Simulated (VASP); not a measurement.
# KCdF3 (Imma) in VASP: single point with PBEsol

Aim: the single point of KCdF3 with PBEsol.

All numbers are computed with VASP 6.6.1; they aren't measurements. Logs are shortened: lines on timing, memory, paths and dates and some standing lists are left out, and cuts for length are marked.

## (1) The cell of the first run

Symmetry: Imma, No. 74, orthorhombic system. Conventional cell: a = 6.116 Å, b = 8.597 Å, c = 6.174 Å, α = 90.00°, β = 90.00°, γ = 90.00°. Within 3.9 Å of K (site symmetry mm2) lie 12 F at 2.61 to 3.56 Å and 8 Cd at 3.69 to 3.83 Å. Cd (site symmetry 2/m) has 6 F at 2.22 Å within 2.9 Å. F (site symmetry 2) has 2 Cd at 2.22 Å and 2 K at 2.72 Å within 2.9 Å. Within 2.9 Å of F (site symmetry mm2) lie 2 Cd at 2.22 Å and 1 K at 2.61 Å.

## (2) Single point, PBEsol

File INCAR:

```
SYSTEM = KCdF3
PREC = Accurate ; ENCUT = 520
EDIFF = 1E-7 ; ISMEAR = 0
SIGMA = 0.01 ; LREAL = .False.
LASPH = .True. ; NELM = 100
ALGO = Normal ; ISIF = 2
LWAVE = .False. ; LCHARG = .False.
GGA = PS ; NBANDS = 53
```

File KPOINTS:

```
regular mesh
0
Gamma
  6 6 6
  0 0 0
```

File POSCAR:

```
KCdF3
1.0
   -3.0578480685      4.2987353594      3.0871711507
    3.0578480685     -4.2987353594      3.0871711507
    3.0578480685      4.2987353594     -3.0871711507
K Cd F
2 2 6
Direct
    0.7359968559      0.9859968559      0.7500000000
    0.2640031441      0.0140031441      0.2500000000
    0.5000000000      0.5000000000      0.0000000000
    0.0000000000      0.5000000000      0.5000000000
    0.6988162447      0.5000000000      0.6988162447
    0.3011837553      0.5000000000      0.3011837553
    0.6988162447      0.0000000000      0.1988162447
    0.3011837553      0.0000000000      0.8011837553
    0.8407778620      0.5907778620      0.2500000000
    0.1592221380      0.4092221380      0.7500000000
```

Potentials or basis: VASP PAW PBE potentials, release 64 (K_sv, Cd, F).

Started as:

```console
> cat potpaw_PBE.64/K_sv/POTCAR potpaw_PBE.64/Cd/POTCAR potpaw_PBE.64/F/POTCAR > POTCAR
> mpirun -np 1 vasp_std > vasp.out
```

OUTCAR:

```text
SYSTEM = KCdF3
   PREC = Accurate
   ENCUT = 520
   EDIFF = 1E-7
   ISMEAR = 0
   LREAL = .False.
   LASPH = .True.
   NELM = 100
   ISIF = 2
   GGA = PS

 ion  position               nearest neighbor table
   1  0.736  0.986  0.750-  10 2.61   6 2.72   7 2.72   8 2.72   5 2.72   3 3.69   4 3.69   3 3.74
                             4 3.74   4 3.74   3 3.74
   2  0.264  0.014  0.250-   9 2.61   5 2.72   7 2.72   8 2.72   6 2.72   3 3.69   4 3.69   3 3.74
                             4 3.74   4 3.74   3 3.74
   3  0.500  0.500  0.000-   5 2.22   6 2.22   7 2.22   8 2.22  10 2.22   9 2.22   1 3.69   2 3.69
                             2 3.74   1 3.74   1 3.74   2 3.74
   4  0.000  0.500  0.500-   5 2.22   6 2.22   8 2.22   7 2.22  10 2.22   9 2.22   1 3.69   2 3.69
                             1 3.74   2 3.74   1 3.74   2 3.74
   5  0.699  0.500  0.699-   3 2.22   4 2.22   2 2.72   1 2.72
   6  0.301  0.500  0.301-   3 2.22   4 2.22   1 2.72   2 2.72
   7  0.699  0.000  0.199-   3 2.22   4 2.22   1 2.72   2 2.72
   8  0.301  0.000  0.801-   3 2.22   4 2.22   1 2.72   2 2.72
   9  0.841  0.591  0.250-   3 2.22   4 2.22   2 2.61
  10  0.159  0.409  0.750-   3 2.22   4 2.22   1 2.61

  LATTYP: Found a body centered orthorhombic cell.
 ALAT       =     6.1156961370
 B/A-ratio  =     1.0095894503
 C/A-ratio  =     1.4058041025

  Lattice vectors:

 A1 = (  -3.0578480685,  -4.2987353594,   3.0871711507)
 A2 = (   3.0578480685,  -4.2987353594,  -3.0871711507)
 A3 = (   3.0578480685,   4.2987353594,   3.0871711507)

Analysis of symmetry for initial positions (statically):
=====================================================================
 Subroutine PRICEL returns:
 Original cell was already a primitive cell.

 Routine SETGRP: Setting up the symmetry group for a
 body centered orthorhombic supercell.

 Subroutine GETGRP returns: Found  8 space group operations
 (whereof  4 operations were pure point group operations)
 out of a pool of  8 trial point group operations.

The static configuration has the point symmetry C_2h.
 The point group associated with its full space group is D_2h.

Analysis of symmetry for dynamics (positions and initial velocities):
=====================================================================
 Subroutine PRICEL returns:
 Original cell was already a primitive cell.

 Routine SETGRP: Setting up the symmetry group for a
 body centered orthorhombic supercell.

[... 129 lines left out ...]
   POTIM  = 0.5000    time-step for ionic-motion
   TEBEG  =    0.0;   TEEND  =   0.0 temperature during run
   PSTRESS=    0.0 pullay stress
   NELECT =      84.0000    total number of electrons
   NUPDOWN=      -1.0000    fix difference up-down
   EMIN   =  10.00;   EMAX   =-10.00  energy-range for DOS
   EFERMI =   0.00;   METHOD = LEGACY
   ISMEAR =     0;   SIGMA  =   0.01  broadening in eV -4-tet -1-fermi 0-gaus
   EFERMI_NEDOS =   21; number of points for ismear=-14 and -15
   IALGO  =     38    algorithm
   IMIX   =      4    mixing-type and parameters
     AMIX     =   0.40;   BMIX     =  1.00
     AMIX_MAG =   1.60;   BMIX_MAG =  1.00
  volume/ion in A,a.u.               =      16.23       109.54
  Fermi-wavevector in a.u.,A,eV,Ry     =   1.314343  2.483749 23.504042  1.727498
  Thomas-Fermi vector in A             =   2.444603
   LORBIT       =      0    0 simple, 1 ext, 2 COOP (PROOUT), +10 PAW based schemes
   GGA     = PS    functional components
   LHFCALC =     F    Hartree Fock is set to
   AEXX    =    0.0000 exact exchange contribution
   IVDW    =     0    specifies the selected vdW correction
   LEPSILON=     F    determine dielectric tensor
   LRPA    =     F    only Hartree local field effects (RPA)
 non-spin polarized calculation
 Gauss-broadening in eV      SIGMA  =   0.01
  energy-cutoff  :      520.00
  volume of cell :      162.32
 maximum number of plane-waves:      4400
 NGX is ok and might be reduce to    48
   NGX = 23   NGY = 23   NGZ = 23

 number of electron      83.9999959 magnetization

 Free energy of the ion-electron system (eV)
  ---------------------------------------------------
  ext. energy  EPLUGINS =         0.00000000
  ---------------------------------------------------
  free energy    TOTEN  =       -40.56849146 eV

  energy without entropy =      -40.56849146  energy(sigma->0) =      -40.56849146

 E-fermi :  -1.7169     XC(G=0):  -9.4244

 val. band max:       -1.7923178658   @ k =   0.0000   0.0000   0.0000
 cond. band min:       1.3935184410   @ k =   0.0000   0.0000   0.0000
 fundamental gap:      3.1858363068
 Fermi energy:        -1.7169087105

 k-point     1 :       0.0000    0.0000    0.0000
  band No.  band energies     occupation
      1     -28.4625      2.00000
      2     -28.4378      2.00000
      3     -22.3793      2.00000
      4     -22.1602      2.00000
      5     -22.1390      2.00000
      6     -22.1118      2.00000
[... 1333 lines left out ...]
     52       8.9784      0.00000
     53       9.2580      0.00000

 [... further k-points ...]

------------------------ aborting loop because EDIFF is reached ----------------------------------------

  FORCE on cell =-STRESS in cart. coord.  units (eV):
  Direction    XX          YY          ZZ          XY          YZ          ZX
  --------------------------------------------------------------------------------------
  -------------------------------------------------------------------------------------
  Total        0.4624439      0.4908718      0.5508065      0.0000000      0.0000000      0.0000000
  in kB        4.5644907      4.8450843      5.4366623      0.0000000      0.0000000      0.0000000
  external PRESSURE =       4.9487458 kB  Pullay stress =       0.0000000 kB

 VOLUME and BASIS-vectors are now :
 -----------------------------------------------------------------------------
  energy-cutoff  :      520.00
  volume of cell :      162.32
      direct lattice vectors                 reciprocal lattice vectors
    -3.057848068  4.298735359  3.087171151     0.000000000  0.116313278  0.161960570
     3.057848068 -4.298735359  3.087171151     0.163513683  0.000000000  0.161960570
     3.057848068  4.298735359 -3.087171151     0.163513683  0.116313278  0.000000000

 POSITION                                       TOTAL-FORCE (eV/Angst)
 -----------------------------------------------------------------------------------
      3.05785      2.14937      3.00071         0.000000     -0.000000      0.004659
      0.00000      2.14937      0.08646        -0.000000      0.000000     -0.004659
      0.00000      0.00000      3.08717         0.000000     -0.000000      0.000000
      3.05785      0.00000      0.00000         0.000000     -0.000000      0.000000
      1.52892      3.85868      1.54359         0.000000     -0.020714      0.000000
      1.52892      0.44005      1.54359         0.000000      0.020714      0.000000
     -1.52892      3.85868      1.54359         0.000000     -0.020714      0.000000
      1.52892      4.73879     -1.54359         0.000000      0.020714      0.000000
      0.00000      2.14937      3.64766        -0.000000      0.000000      0.025860
      3.05785      2.14937     -0.56049        -0.000000      0.000000     -0.025860
 -----------------------------------------------------------------------------------
    total drift:                               -0.000000     -0.000000     -0.000000

  FREE ENERGIE OF THE ION-ELECTRON SYSTEM (eV)
  ---------------------------------------------------
  free  energy   TOTEN  =       -40.5684914571 eV

  energy  without entropy=      -40.5684914571  energy(sigma->0) =      -40.56849146
```

OSZICAR:

```text
N       E                     dE             d eps       ncg     rms          rms(c)
DAV:   1     0.763425985139E+03    0.76343E+03   -0.45643E+04  4876   0.156E+03
DAV:   2     0.112253067770E+02   -0.75220E+03   -0.72997E+03  5607   0.433E+02
DAV:   3    -0.424060494170E+02   -0.53631E+02   -0.53331E+02  5816   0.119E+02
DAV:   4    -0.452428869609E+02   -0.28368E+01   -0.28311E+01  7720   0.167E+01
DAV:   5    -0.452778707820E+02   -0.34984E-01   -0.34973E-01  6395   0.204E+00    0.167E+01
DAV:   6    -0.406002359561E+02    0.46776E+01   -0.16520E+01  7207   0.372E+01    0.124E+01
DAV:   7    -0.406337304710E+02   -0.33495E-01   -0.21179E+00  5339   0.822E+00    0.809E+00
DAV:   8    -0.406128773985E+02    0.20853E-01   -0.69757E-01  5437   0.460E+00    0.170E+00
DAV:   9    -0.405659549754E+02    0.46922E-01   -0.19264E-01  6680   0.259E+00    0.237E-01
DAV:  10    -0.405679823124E+02   -0.20273E-02   -0.16503E-02  5746   0.825E-01    0.264E-01
DAV:  11    -0.405681435885E+02   -0.16128E-03   -0.50345E-04  6456   0.150E-01    0.127E-01
DAV:  12    -0.405684881826E+02   -0.34459E-03   -0.74983E-04  5330   0.152E-01    0.277E-02
DAV:  13    -0.405684906187E+02   -0.24360E-05   -0.18965E-05  6656   0.215E-02    0.180E-02
DAV:  14    -0.405684913678E+02   -0.74912E-06   -0.48787E-06  5473   0.136E-02    0.784E-03
DAV:  15    -0.405684914893E+02   -0.12155E-06   -0.19883E-06  5792   0.886E-03    0.350E-03
DAV:  16    -0.405684914571E+02    0.32176E-07   -0.20151E-07  4251   0.273E-03
   1 F= -.40568491E+02 E0= -.40568491E+02  d E =-.533367E-29
```

stdout:

```text
POSCAR found type information on POSCAR K CdF
 POSCAR found :  3 types and      10 ions
 scaLAPACK will be used
 -----------------------------------------------------------------------------
|                                                                             |
|                                                                             |
|     You enforced a specific xc type in the INCAR file but a different       |
|     I HOPE YOU KNOW WHAT YOU ARE DOING!                                     |
|                                                                             |
 -----------------------------------------------------------------------------

 LDA part: xc-table for (Slater+PW92), standard interpolation
 POSCAR, INCAR and KPOINTS ok, starting setup
 FFT: planning ... GRIDC
 FFT: planning ... GRID_SOFT
 FFT: planning ... GRID
 WAVECAR not read
 entering main loop
```

Wall time 12 min (1 thread of AMD EPYC 7R43 (Zen 3), shared host); peak memory 0.48 GiB.

Results:

- Free energy: -40.5685 eV
- Pressure: 0.5 GPa
- Largest force: 0.026 eV/Å
- Band gap on the k mesh: 3.19 eV

Forces on the atoms (eV/Å):
```
K    0.000  0.000  0.005
K    0.000  0.000 -0.005
Cd   0.000  0.000  0.000
Cd   0.000  0.000  0.000
F    0.000 -0.021  0.000
F    0.000  0.021  0.000
F    0.000 -0.021  0.000
F    0.000  0.021  0.000
F    0.000  0.000  0.026
F    0.000  0.000 -0.026
```

Caveat: the PAW data sets were made with another functional, which shifts forces and pressure a little. A k mesh can miss the band edges.
